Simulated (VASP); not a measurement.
# YSnPd (Pnma) in VASP: single point with PBEsol

Aim: the single point of YSnPd with PBEsol.

Everything below comes from runs of VASP 6.6.1. Logs are shortened: lines on timing, memory, paths and dates and some standing lists are left out, and cuts for length are marked.

## Step 1: The cell of the first run

The structure is orthorhombic, space group Pnma (No. 62). The conventional cell has a = 7.223 Å, b = 4.616 Å, c = 7.953 Å, α = 90.00°, β = 90.00°, γ = 90.00°. Y (site symmetry m) has 6 Pd at 3.11 to 3.37 Å and 6 Sn at 3.19 to 3.32 Å and 4 Y at 3.68 to 4.02 Å within 4.1 Å. Within 3.5 Å of Sn (site symmetry m) lie 4 Pd at 2.68 to 2.88 Å and 6 Y at 3.19 to 3.32 Å. Pd (site symmetry m) has 4 Sn at 2.68 to 2.88 Å and 6 Y at 3.11 to 3.37 Å within 3.5 Å.

## Step 2: Single point, PBEsol

INCAR

```
PREC     = Accurate       # precision mode
ENCUT    = 520            # plane-wave cutoff, eV
EDIFF    = 1E-6           # SCF threshold, eV
ISMEAR   = 0              # smearing method
SIGMA    = 0.1            # smearing width, eV
LREAL    = False          # projectors in reciprocal space
LASPH    = True           # aspherical terms in the spheres
NELM     = 60             # most SCF steps
ALGO     = Fast           # electronic algorithm
ISIF     = 2              # what is computed and relaxed
LWAVE    = False          # write WAVECAR
LCHARG   = False          # write CHGCAR
GGA      = PS             # functional
NBANDS   = 82             # bands
```

KPOINTS

```
regular mesh
0
Gamma
  4 4 2
```

POSCAR

```
YSnPd
1.0
    7.2234090901      0.0000000000      0.0000000000
    0.0000000000      4.6159382900      0.0000000000
    0.0000000000      0.0000000000      7.9528371101
Y Sn Pd
4 4 4
Direct
    0.9919731800      0.2500000000      0.2064320900
    0.4919731800      0.2500000000      0.2935679100
    0.0080268200      0.7500000000      0.7935679100
    0.5080268200      0.7500000000      0.7064320900
    0.3050624200      0.2500000000      0.9121678800
    0.8050624200      0.2500000000      0.5878321200
    0.6949375800      0.7500000000      0.0878321200
    0.1949375800      0.7500000000      0.4121678800
    0.2037541800      0.2500000000      0.5835613800
    0.7037541800      0.2500000000      0.9164386200
    0.7962458200      0.7500000000      0.4164386200
    0.2962458200      0.7500000000      0.0835613800
```

Potentials or basis: VASP PAW PBE potentials, release 64 (Y_sv, Sn_d, Pd).

The run is started by

```sh
$ cat potpaw_PBE.64/Y_sv/POTCAR potpaw_PBE.64/Sn_d/POTCAR potpaw_PBE.64/Pd/POTCAR > POTCAR
$ mpirun -np 1 vasp_std > vasp.out
```

OUTCAR:

```text
PREC = Accurate
   ENCUT = 520
   EDIFF = 1E-6
   ISMEAR = 0
   LREAL = False
   LASPH = True
   NELM = 60
   ISIF = 2
   GGA = PS

 ion  position               nearest neighbor table
   1  0.992  0.250  0.206-  10 3.11  11 3.18  11 3.18   8 3.19   8 3.19   5 3.25   7 3.29   7 3.29
                             6 3.32  12 3.33  12 3.33   9 3.37   2 3.68   2 3.68   3 4.02   3 4.02
   2  0.492  0.250  0.294-   9 3.11  12 3.18  12 3.18   7 3.19   7 3.19   6 3.25   8 3.29   8 3.29
                             5 3.32  11 3.33  11 3.33  10 3.37   1 3.68   1 3.68   4 4.02   4 4.02
   3  0.008  0.750  0.794-  12 3.11   9 3.18   9 3.18   6 3.19   6 3.19   7 3.25   5 3.29   5 3.29
                             8 3.32  10 3.33  10 3.33  11 3.37   4 3.68   4 3.68   1 4.02   1 4.02
   4  0.508  0.750  0.706-  11 3.11  10 3.18  10 3.18   5 3.19   5 3.19   8 3.25   6 3.29   6 3.29
                             7 3.32   9 3.33   9 3.33  12 3.37   3 3.68   3 3.68   2 4.02   2 4.02
   5  0.305  0.250  0.912-  12 2.68  12 2.68   9 2.71  10 2.88   4 3.19   4 3.19   1 3.25   3 3.29
                             3 3.29   2 3.32
   6  0.805  0.250  0.588-  11 2.68  11 2.68  10 2.71   9 2.88   3 3.19   3 3.19   2 3.25   4 3.29
                             4 3.29   1 3.32
   7  0.695  0.750  0.088-  10 2.68  10 2.68  11 2.71  12 2.88   2 3.19   2 3.19   3 3.25   1 3.29
                             1 3.29   4 3.32
   8  0.195  0.750  0.412-   9 2.68   9 2.68  12 2.71  11 2.88   1 3.19   1 3.19   4 3.25   2 3.29
                             2 3.29   3 3.32
   9  0.204  0.250  0.584-   8 2.68   8 2.68   5 2.71   6 2.88   2 3.11   3 3.18   3 3.18   4 3.33
                             4 3.33   1 3.37
  10  0.704  0.250  0.916-   7 2.68   7 2.68   6 2.71   5 2.88   1 3.11   4 3.18   4 3.18   3 3.33
                             3 3.33   2 3.37
  11  0.796  0.750  0.416-   6 2.68   6 2.68   7 2.71   8 2.88   4 3.11   1 3.18   1 3.18   2 3.33
                             2 3.33   3 3.37
  12  0.296  0.750  0.084-   5 2.68   5 2.68   8 2.71   7 2.88   3 3.11   2 3.18   2 3.18   1 3.33
                             1 3.33   4 3.37

  LATTYP: Found a simple orthorhombic cell.
 ALAT       =     4.6159382900
 B/A-ratio  =     1.5648842416
 C/A-ratio  =     1.7229080223

  Lattice vectors:

 A1 = (   0.0000000000,  -4.6159382900,   0.0000000000)
 A2 = (   7.2234090901,   0.0000000000,   0.0000000000)
 A3 = (   0.0000000000,   0.0000000000,   7.9528371101)

Analysis of symmetry for initial positions (statically):
=====================================================================
 Subroutine PRICEL returns:
 Original cell was already a primitive cell.

 Routine SETGRP: Setting up the symmetry group for a
 simple orthorhombic supercell.

[... 149 lines left out ...]
   EFERMI_NEDOS =   21; number of points for ismear=-14 and -15
   IALGO  =     68    algorithm
   IMIX   =      4    mixing-type and parameters
     AMIX     =   0.40;   BMIX     =  1.00
     AMIX_MAG =   1.60;   BMIX_MAG =  1.00
  volume/ion in A,a.u.               =      22.10       149.12
  Fermi-wavevector in a.u.,A,eV,Ry     =   1.323151  2.500393 23.820109  1.750729
  Thomas-Fermi vector in A             =   2.452780
   LORBIT       =      0    0 simple, 1 ext, 2 COOP (PROOUT), +10 PAW based schemes
   GGA     = PS    functional components
   LHFCALC =     F    Hartree Fock is set to
   AEXX    =    0.0000 exact exchange contribution
   IVDW    =     0    specifies the selected vdW correction
   LEPSILON=     F    determine dielectric tensor
   LRPA    =     F    only Hartree local field effects (RPA)
 non-spin polarized calculation
 RMM-DIIS sequential band-by-band and
 Gauss-broadening in eV      SIGMA  =   0.10
  energy-cutoff  :      520.00
  volume of cell :      265.17
 maximum number of plane-waves:      7168
 NGX is ok and might be reduce to    54
   NGX = 27   NGY = 17   NGZ = 29

 number of electron     140.0000003 magnetization

 Free energy of the ion-electron system (eV)
  ---------------------------------------------------
  ext. energy  EPLUGINS =         0.00000000
  ---------------------------------------------------
  free energy    TOTEN  =       -79.90650959 eV

  energy without entropy =      -79.87582103  energy(sigma->0) =      -79.89116531

 E-fermi :   7.1612     XC(G=0): -11.2259

 val. band max:        7.1309437991   @ k =   0.0000   0.2500   0.5000
 cond. band min:       7.1799993129   @ k =   0.5000   0.5000   0.0000
 fundamental gap:      0.0490555138
 Fermi energy:         7.1611815874

 k-point     1 :       0.0000    0.0000    0.0000
  band No.  band energies     occupation
      1     -35.5853      2.00000
      2     -35.5800      2.00000
      3     -35.5687      2.00000
      4     -35.5639      2.00000
      5     -15.7626      2.00000
      6     -15.7482      2.00000
[... 1519 lines left out ...]
     81      10.4688      0.00000
     82      10.6199      0.00000

------------------------ aborting loop because EDIFF is reached ----------------------------------------

  FORCE on cell =-STRESS in cart. coord.  units (eV):
  Direction    XX          YY          ZZ          XY          YZ          ZX
  --------------------------------------------------------------------------------------
  -------------------------------------------------------------------------------------
  Total       -5.0591020     -4.7276863     -5.5533744      0.0000000      0.0000000      0.0000000
  in kB      -30.5674864    -28.5650467    -33.5539184      0.0000000      0.0000000      0.0000000
  external PRESSURE =     -30.8954838 kB  Pullay stress =       0.0000000 kB

 VOLUME and BASIS-vectors are now :
 -----------------------------------------------------------------------------
  energy-cutoff  :      520.00
  volume of cell :      265.17
      direct lattice vectors                 reciprocal lattice vectors
     7.223409090  0.000000000  0.000000000     0.138438788  0.000000000  0.000000000
     0.000000000  4.615938290  0.000000000     0.000000000  0.216640678  0.000000000
     0.000000000  0.000000000  7.952837110     0.000000000  0.000000000  0.125741290

 POSITION                                       TOTAL-FORCE (eV/Angst)
 -----------------------------------------------------------------------------------
      7.16543      1.15398      1.64172         0.000350      0.000000     -0.014505
      3.55372      1.15398      2.33470         0.000350      0.000000      0.014505
      0.05798      3.46195      6.31112        -0.000350     -0.000000      0.014505
      3.66969      3.46195      5.61814        -0.000350     -0.000000     -0.014505
      2.20359      1.15398      7.25432         0.046335     -0.000000      0.067687
      5.81530      1.15398      4.67493         0.046335      0.000000     -0.067687
      5.01982      3.46195      0.69851        -0.046335      0.000000     -0.067687
      1.40811      3.46195      3.27790        -0.046335     -0.000000      0.067687
      1.47180      1.15398      4.64097        -0.024340      0.000000     -0.059309
      5.08350      1.15398      7.28829        -0.024340      0.000000      0.059309
      5.75161      3.46195      3.31187         0.024340     -0.000000      0.059309
      2.13990      3.46195      0.66455         0.024340      0.000000     -0.059309
 -----------------------------------------------------------------------------------
    total drift:                               -0.000000     -0.000000     -0.000000

  FREE ENERGIE OF THE ION-ELECTRON SYSTEM (eV)
  ---------------------------------------------------
  free  energy   TOTEN  =       -79.9065095913 eV

  energy  without entropy=      -79.8758210257  energy(sigma->0) =      -79.89116531
```

stdout:

```text
POSCAR found type information on POSCAR Y SnPd
 POSCAR found :  3 types and      12 ions
 scaLAPACK will be used
 -----------------------------------------------------------------------------
|                                                                             |
|                                                                             |
|     You enforced a specific xc type in the INCAR file but a different       |
[... 44 lines left out ...]
WARNING in EDDRMM: call to ZHEGV failed, returncode =   6  3     65
WARNING in EDDRMM: call to ZHEGV failed, returncode =   6  3     59
WARNING in EDDRMM: call to ZHEGV failed, returncode =   6  3     60
WARNING in EDDRMM: call to ZHEGV failed, returncode =   6  3     39
WARNING in EDDRMM: call to ZHEGV failed, returncode =   6  3     45
WARNING in EDDRMM: call to ZHEGV failed, returncode =   6  3     76
WARNING in EDDRMM: call to ZHEGV failed, returncode =   6  3     56
```

Run time: 27 min. Hardware: 1 thread of AMD EPYC 7R13 (Zen 3), shared host; peak memory 0.52 GiB.

Results:

```
Free energy            : -79.9065 eV
Pressure               : -3.1 GPa
Largest force          : 0.082 eV/Å
Band gap on the k mesh : zero (bands 70 and 71 overlap by 1.25 eV)
```

Forces in eV/Å, atoms in the order of the input:
```
Y    0.000  0.000 -0.015
Y    0.000  0.000  0.015
Y    0.000  0.000  0.015
Y    0.000  0.000 -0.015
Sn   0.046  0.000  0.068
Sn   0.046  0.000 -0.068
Sn  -0.046  0.000 -0.068
Sn  -0.046  0.000  0.068
Pd  -0.024  0.000 -0.059
Pd  -0.024  0.000  0.059
Pd   0.024  0.000  0.059
Pd   0.024  0.000 -0.059
```

Caveat: the k points lie up to 0.40 Å⁻¹ apart, too coarse for converged energies and pressures of a metal; the PAW data sets were made with another functional, which shifts forces and pressure a little; spin-orbit coupling is left out, which moves the levels of the heavy elements.

The gap in the log of VASP goes by the Fermi energy; the results here count the filled bands.